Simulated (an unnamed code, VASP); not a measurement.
## SnSe2: VASP beside the unnamed code

Wanted: the spread between two codes on one cell, functional and k mesh. The cell is taken from a series of runs on this material, whose earlier steps may have relaxed, scaled, displaced or heated it; both programs get it as it stands.

Calculated with the unnamed code; plane waves, with VASP 6.6.1 beside it; PBEsol.

## (1) The starting structure

Symmetry: P-3m1, No. 164, trigonal system. The conventional cell has a = 3.811 Å, b = 3.811 Å, c = 6.136 Å, α = 90.00°, β = 90.00°, γ = 120.00°. Nearest to Sn lie 6 Se at 2.72 Å. Nearest to Se lie 3 Sn at 2.72 Å. Farther neighbours and most contacts between anions are not listed.

As a file:

```cif
data_structure
_symmetry_space_group_name_H-M 'P-3m1'
_symmetry_Int_Tables_number 164
_cell_length_a 3.8110
_cell_length_b 3.8110
_cell_length_c 6.1360
_cell_angle_alpha 90.000
_cell_angle_beta 90.000
_cell_angle_gamma 120.000
_cell_volume 77.18
loop_
_atom_site_label
_atom_site_type_symbol
_atom_site_symmetry_multiplicity
_atom_site_Wyckoff_symbol
_atom_site_fract_x
_atom_site_fract_y
_atom_site_fract_z
_atom_site_occupancy
Sn1 Sn 1 a 0.00000 0.00000 0.00000 1
Se1 Se 2 d 0.66667 0.33333 0.74063 1
```

## (2) the unnamed code: single point, PBEsol

The unnamed code runs on its default PAW (the set named soft_2) files.

A single point takes one fixed geometry, so differences don't come from the geometry; what else differs is listed under the comparison.

input.yaml

```yaml
crystal:
  lattice:
    - [3.811, 0.0, 0.0]
    - [-1.9055, 3.3004228138, 0.0]
    - [0.0, 0.0, 6.136]
  atoms:
    - { symbol: Sn, position: [0.0, 0.0, 0.0] }
    - { symbol: Se, position: [0.66666667, 0.33333333, 0.7406294148] }
    - { symbol: Se, position: [0.33333333, 0.66666667, 0.2593705852] }
kpoints:
  mp_grid: { grid: [13, 13, 7] }
scf:
  occupations: { method: fixed }
hamiltonian:
  xc: pbesol
  pseudopotentials: { kind: paw, frozen_core: stored }
output:
  forces: false
  stress: false
  efg: {}
```

Launch:

```console
> dft run input.yaml --threads 4 --pin off --max-ram 16384MiB --backend cpu --events-out ev --progress --plain --runs-dir out
```

Numbers of over 12 decimals in the logs are rounded to 6 here.

Output:

```text
Warning: <dir> the record states the generating functional pbe (its physics header spells it `PBE`), which answers neither for hamiltonian.xc's functional nor for the pbesol family's, and the run keeps its frozen core as the file was made (hamiltonian.pseudopotentials.frozen_core says where one is remade) — results may be inconsistent (PPs are generated against a specific XC)
Warning: <dir> the record states the generating functional pbe (its physics header spells it `PBE`), which answers neither for hamiltonian.xc's functional nor for the pbesol family's, and the run keeps its frozen core as the file was made (hamiltonian.pseudopotentials.frozen_core says where one is remade) — results may be inconsistent (PPs are generated against a specific XC)
Sn: output.efg is read without spin–orbit coupling, which moves field gradients at and beside such atoms by some per cent and up to a factor of two; PAW files take it under magnetization.noncollinear and magnetization.spin_orbit
Engine: dft, aarch64-unknown-linux-gnu
Pseudopotentials: kind: paw
Pseudopotential: Sn, paw, valence charge 14, recommended cutoff 420 eV (normal), Sn.paw
Pseudopotential: Se, paw, valence charge 16, recommended cutoff 420 eV (normal), Se.paw
Functional definition: PBEsol
  exchange = pbesol_x
  correlation = pbesol_c
Crystal: 3 atoms, lattice volume = 77.178 Å³
Basis set: ecut = 420 eV, 1485 PW (Γ)
Bands: 28, of which v1, the nominal top of the filled ones, is band 23 counted from 1 (22 counted from 0)
Symmetry: 12 space group operations
Space group: P-3m1 (ITA 164), of the structure as read, at distance tolerance 4.3e-5 Å
k-points: 126 of 1183
Non-local potential: Sn, projectors of the file, l = 0: 2, l = 1: 2, l = 2: 2, l = 3: 2
Non-local potential: Se, projectors of the file, l = 0: 2, l = 1: 2, l = 2: 3, l = 3: 1
PAW form: soft (Blöchl's): semilocal exchange-correlation on the pseudo side does not see the compensation charge
PAW frozen core: Sn, as the file was generated: the input asks for it (`frozen_core: stored`)
PAW frozen core: Se, as the file was generated: the input asks for it (`frozen_core: stored`)
PAW one-centre angular grid: Sn, 590 points (default); XC on 64 Gauss nodes
PAW one-centre angular grid: Se, 590 points (default); XC on 64 Gauss nodes
Initial density: superposition of atomic densities (neutral atoms: chi_scale 0, normalization atom), corrected by the library's trained network
Initial wavefunctions: pseudopotential atomic-orbital guess
Functional: x = pbesol(κ = 0.804, μ = 0.123457), c = pbesol(β = 0.046)
SCF iter   1: F=—  HF=-16799.225735 eV  |F-HF|=—  |Δ(HF+E_count)|=         —  Δρ=2.44e-3  dr2=4.41e-3  ethr=1.77e-3  ⟨swp⟩=5.0  Hψ=12824  notcnv=0  defer=373
preconditioner: auto → Resta (q_TF=auto, 2.503 Å⁻¹)  ε∞=2.8  [insulator: Δε(μ)=0.487 eV  Ē_g=15.958 eV  n_scr=22 (ndim 8)  ℏωp=21.6 eV  f_vac=0.056  ε∞_Penn≈2.8]
SCF iter   2: F=—  HF=-16799.221985 eV  |F-HF|=—  |Δ(HF+E_count)|=   3.75e-3  Δρ=1.13e-3  dr2=8.66e-4  ethr=9.59e-6  ⟨swp⟩=2.1  Hψ=7592  notcnv=0  defer=377
SCF iter   3: F=—  HF=-16799.221921 eV  |F-HF|=—  |Δ(HF+E_count)|=   6.47e-5  Δρ=3.70e-4  dr2=8.88e-5  ethr=1.88e-6  ⟨swp⟩=2.0  Hψ=5292  notcnv=0  defer=252
automatic band count: iteration 3 solves 27 bands in place of 28: the levels show a gap, and the empty bands left out lie too high to hold charge; the band table lists the bands solved (type scf.n_extra_bands for more)
SCF iter   4: F=—  HF=-16799.221945 eV  |F-HF|=—  |Δ(HF+E_count)|=   2.42e-5  Δρ=1.21e-4  dr2=1.26e-5  ethr=1.93e-7  ⟨swp⟩=2.0  Hψ=4968  notcnv=0  defer=63
SCF iter   5: F=—  HF=-16799.221950 eV  |F-HF|=—  |Δ(HF+E_count)|=   5.03e-6  Δρ=2.45e-5  dr2=6.56e-7  ethr=2.74e-8  ⟨swp⟩=2.0  Hψ=4143  notcnv=0  defer=68
SCF iter   6: F=-16799.221951 eV  HF=-16799.221950 eV  |F-HF|=1.39e-7  |Δ(HF+E_count)|=   4.98e-7  Δρ=1.03e-5  dr2=8.02e-8  ethr=2.17e-10  ⟨swp⟩=3.0  Hψ=7751  notcnv=0
SCF 1 converged in 6 iterations: F = -16799.221951 eV  dr2 = 8.02e-8
  greatest PAW one-centre occupation: 1.000 electrons in one spin orbital (limit 2), on the Se atom at site 2 (counted from 0), in its partial waves of l = 2
SCF converged after 6 iterations
Free energy (F): -16799.221951 eV
Harris-Foulkes:  -16799.221950 eV  (|F-HF|=1.39e-7)
Internal energy: -16799.221951 eV  (E = F + TS)
E sigma→0 (E₀):  -16799.221951 eV
Fermi energy:    8.074934 eV
--- Per-component energies (eV) ---
  E_band       = -861.153601
  E_kinetic    = 425.058299
  E_local      = -5956.846800  (includes V_loc(G=0)·N_el)
  E_nonlocal   = -1221.302615
  E_hartree    = 3055.712268
  E_xc         = -584.738634
  E_vxc        = -291.924808  (∫ρ·V_xc dr)
  E_paw        = -7805.863334  (= ΣΔE_a)
  E_vpaw       = 72.432376  (= ΣTr[D̂ρ^β])
  E_aug_tail   = -0.001215  (compensation charges beyond the density's cutoff)
  E_ewald      = -4711.239918
  E_smearing   = -0.000000  (= −TS)
  E_closure    = -0.000000  (closes the sum)
  Σ components = -16799.221951   (vs F -16799.221951, Δ=0.00e0)
--- PAW observables at the nuclei: V_zz in 10²¹ V/m², potentials from the cell's mean, atoms counted from 1 ---
  atom   1  Sn V_zz =    +0.085384   η = 0.0000   by run symmetry: allowed
            electrostatic potential = -8170.410075 V   contact ρ = none
  atom   2  Se V_zz =    -5.406034   η = 0.0000   by run symmetry: allowed
            electrostatic potential = -4710.857916 V   contact ρ = none
  atom   3  Se V_zz =    -5.406034   η = 0.0000   by run symmetry: allowed
            electrostatic potential = -4710.857916 V   contact ρ = none
```

It took 3.7 s on 4 threads of Arm Neoverse V1, shared host; peak memory 0.49 GiB.

## (3) VASP: single point, PBEsol

The same cell, functional and mesh now go to VASP, with its own data sets.

Lines of VASP's logs that name or quote its potential files are left out.

INCAR

```
SYSTEM = SnSe2
PREC = Accurate
ENCUT = 400
EDIFF = 1E-06
NELM = 120
ISMEAR = 0
SIGMA = 0.01
LREAL = .FALSE.
ALGO = Normal
GGA = PS
NBANDS = 19
LORBIT = 11
LWAVE = .FALSE.
LCHARG = .FALSE.
ISIF = 2
LASPH = .TRUE.
GGA_COMPAT = .FALSE.
EFERMI = MIDGAP
```

POSCAR

```
SnSe2
1.0
    3.8110000000      0.0000000000      0.0000000000
   -1.9055000000      3.3004228138      0.0000000000
    0.0000000000      0.0000000000      6.1360000000
Sn Se
1 2
Direct
    0.0000000000      0.0000000000      0.0000000000
    0.6666666667      0.3333333333      0.7406294148
    0.3333333333      0.6666666667      0.2593705852
```

KPOINTS

```
Automatic mesh
0
Gamma
13 13 7
0 0 0
```

Potentials, in the order of the species: Sn_d and Se (PBE family, release 64).

Launch:

```console
> mpirun -np 1 vasp_std
```

Output:

```text
[banner, memory and clock lines left out]
running    1 mpi-ranks, on    1 nodes
 distrk:  each k-point on    1 cores,    1 groups
 distr:  one band on    1 cores,    1 groups

 POSCAR found type information on POSCAR SnSe
 POSCAR found :  2 types and       3 ions
|                                                                             |
|               ----> ADVICE to this user running VASP <----                  |
|                                                                             |
|     You enforced a specific xc type in the INCAR file but a different       |
|     [... a line on the potential file left out ...]
|     I HOPE YOU KNOW WHAT YOU ARE DOING!                                     |
|                                                                             |

 LDA part: xc-table for (Slater+PW92), standard interpolation
 POSCAR, INCAR and KPOINTS ok, starting setup
 FFT: planning ... GRIDC
 FFT: planning ... GRID_SOFT
 FFT: planning ... GRID
 WAVECAR not read
 entering main loop
       N       E                     dE             d eps       ncg     rms          rms(c)
DAV:   1     0.180322311114E+03    0.18032E+03   -0.10678E+04  4867   0.130E+03
DAV:   2     0.621553085120E+01   -0.17411E+03   -0.16854E+03  5196   0.336E+02
DAV:   3    -0.126403613406E+02   -0.18856E+02   -0.18410E+02  5859   0.106E+02
DAV:   4    -0.132300307706E+02   -0.58967E+00   -0.58879E+00  5659   0.200E+01
DAV:   5    -0.132440862673E+02   -0.14055E-01   -0.14054E-01  6573   0.315E+00    0.496E+00
DAV:   6    -0.130102698487E+02    0.23382E+00   -0.47302E-01  7085   0.784E+00    0.314E+00
DAV:   7    -0.129847025603E+02    0.25567E-01   -0.13864E-01  5630   0.263E+00    0.903E-01
DAV:   8    -0.129828180950E+02    0.18845E-02   -0.10562E-02  6038   0.993E-01    0.255E-01
DAV:   9    -0.129828400458E+02   -0.21951E-04   -0.11310E-03  5239   0.246E-01    0.742E-02
DAV:  10    -0.129828411136E+02   -0.10679E-05   -0.94219E-05  5940   0.618E-02    0.282E-02
DAV:  11    -0.129828522857E+02   -0.11172E-04   -0.21467E-05  5052   0.261E-02    0.604E-03
DAV:  12    -0.129828523651E+02   -0.79443E-07   -0.99652E-07  3778   0.810E-03
   1 F= -.12982852E+02 E0= -.12982852E+02  d E =0.000000E+00
```

Parts of OUTCAR (step 3):

```text
ion  position               nearest neighbor table
   1  0.000  0.000  0.000-   2 2.72   3 2.72   3 2.72   2 2.72   2 2.72   3 2.72
   2  0.667  0.333  0.741-   1 2.72   1 2.72   1 2.72
   3  0.333  0.667  0.259-   1 2.72   1 2.72   1 2.72

  LATTYP: Found a hexagonal cell.
 ALAT       =     3.8110000000
 C/A-ratio  =     1.6100760955

 Subroutine GETGRP returns: Found 12 space group operations
 (whereof 12 operations were pure point group operations)

The static configuration has the point symmetry D_3d.

 Found    126 irreducible k-points:

   k-points           NKPTS =    126   k-points in BZ     NKDIM =    126   number of bands    NBANDS=     19

   dimension x,y,z NGX =    28 NGY =   28 NGZ =   40
   dimension x,y,z NGXF=    56 NGYF=   56 NGZF=   80

   ENCUT  =  400.0 eV  29.40 Ry    5.42 a.u.   6.21  6.21 10.01*2*pi/ulx,y,z

   NELECT =      26.0000    total number of electrons

 k-points in reciprocal lattice and weights: Automatic mesh
   0.00000000  0.00000000  0.00000000       0.001
   0.07692308 -0.00000000  0.00000000       0.005
   0.15384615 -0.00000000  0.00000000       0.005
   0.23076923 -0.00000000  0.00000000       0.005
   0.30769231 -0.00000000  0.00000000       0.005
   0.38461538 -0.00000000  0.00000000       0.005
   0.46153846 -0.00000000  0.00000000       0.005
   0.07692308  0.07692308  0.00000000       0.005
   0.15384615  0.07692308  0.00000000       0.010
[...]
0.38461538  0.23076923  0.42857143       0.010
   0.30769231  0.30769231  0.42857143       0.010

 average (electrostatic) potential at core
       1-102.4502       2 -53.3110       3 -53.3110

 E-fermi :   4.3795

 k-point     1 :       0.0000    0.0000    0.0000
  band No.  band energies     occupation
    ...
      9       3.5373      2.00000
     10       3.5373      2.00000
     11       3.7688      2.00000
     12       3.7688      2.00000
     13       3.9830      2.00000
     14       4.9797      0.00000
     15       7.0902      0.00000
     16       8.7062      0.00000
     17       8.7062      0.00000
     18      12.0880      0.00000
    ...

 k-point     2 :       0.0769   -0.0000    0.0000
  band No.  band energies     occupation
    ...
      9       2.7552      2.00000
     10       3.2360      2.00000
     11       3.4006      2.00000
     12       3.9403      2.00000
     13       4.0742      2.00000
     14       5.5742      0.00000
     15       7.4613      0.00000
     16       8.4630      0.00000
     17       8.8115      0.00000
     18      12.1867      0.00000
    ...

 k-point     3 :       0.1538   -0.0000    0.0000
  band No.  band energies     occupation
    ...
      9       1.6519      2.00000
     10       2.6531      2.00000
     11       2.7904      2.00000
     12       4.0417      2.00000
     13       4.0422      2.00000
     14       6.2279      0.00000
     15       7.7201      0.00000
     16       8.6434      0.00000
     17       9.0516      0.00000
     18      11.3063      0.00000
    ...

  Total        0.1345464      0.1345464      0.0054552     -0.0000000      0.0000000      0.0000000
  in kB        2.7931151      2.7931151      0.1132473     -0.0000000      0.0000000      0.0000000
  external PRESSURE =       1.8998259 kB  Pullay stress =       0.0000000 kB

  energy-cutoff  :      400.00
  volume of cell :       77.18
      direct lattice vectors                 reciprocal lattice vectors
     3.811000000  0.000000000  0.000000000     0.262398321  0.151495741  0.000000000
    -1.905500000  3.300422814  0.000000000     0.000000000  0.302991482  0.000000000
     0.000000000  0.000000000  6.136000000     0.000000000  0.000000000  0.162972621

 POSITION                                       TOTAL-FORCE (eV/Angst)
 -----------------------------------------------------------------------------------
      0.00000      0.00000      0.00000         0.000000      0.000000      0.000000
      1.90550      1.10014      4.54450        -0.000000      0.000000      0.009020
     -0.00000      2.20028      1.59150         0.000000     -0.000000     -0.009020
 -----------------------------------------------------------------------------------
    total drift:                                0.000000     -0.000000      0.000000

  FREE ENERGIE OF THE ION-ELECTRON SYSTEM (eV)
  ---------------------------------------------------
  free  energy   TOTEN  =       -12.9828523651 eV

  energy  without entropy=      -12.9828523651  energy(sigma->0) =      -12.98285237

 total charge
# of ion       s       p       d       tot
------------------------------------------
    1        1.062   1.029  10.099  12.191
    2        1.488   2.290   0.028   3.806
    3        1.488   2.290   0.028   3.806
--------------------------------------------------
tot          4.039   5.609  10.156  19.803

[... 3 further parts left out ...]
```

The gap is read on the k-mesh alone, so it is an upper bound where the band edges lie off the mesh. The PAW data sets were made with PBE, which is usual practice but a small mismatch for other functionals.

## (4) Comparison

Known differences besides the potentials themselves: fixed occupations in the unnamed code, narrow Gaussian smearing in VASP; the data sets hold 46 valence electrons in the unnamed code (on its default PAW (the set named soft_2) files) and 26 in VASP; the cutoff is 420 eV in the unnamed code and 400 eV in VASP. Total energies have different zeros and are not compared.

Both answers:

| quantity | unnamed code | VASP | difference |
| --- | --- | --- | --- |
| gap on the k mesh (eV) | 0.493 | 0.488 | +0.005 |

A gap on the mesh is an upper bound, since the band edges may lie between its points.

## (5) Results

```
difference in gap on the k mesh (single point, PBEsol) : 0.0051 eV
```

**Reading.** The difference in gap on the k mesh is 0.0051 eV (single point, PBEsol), within the 0.08 eV picked in this series as the mark of a large difference. The data sets hold unlike numbers of valence electrons (46 in the unnamed code and 26 in VASP), so part of the differences may come from the potentials. How closely two codes agree says nothing of how well the functional describes the real material.

[Lines on the potential files, build, host, timing and source positions are cut from VASP's logs without a mark.]

[Logs are printed without paths, hosts, clocks, repeated set-up lines and the standing remarks that a program may print on its own settings, such as how far it seeks lower states.]

[Hosts, paths, dates, database ids (printed as entryN), source tags and the programs' standing remarks are cut or masked in the printed files.]

[VASP runs that did not converge can be left out without a line of their own.]
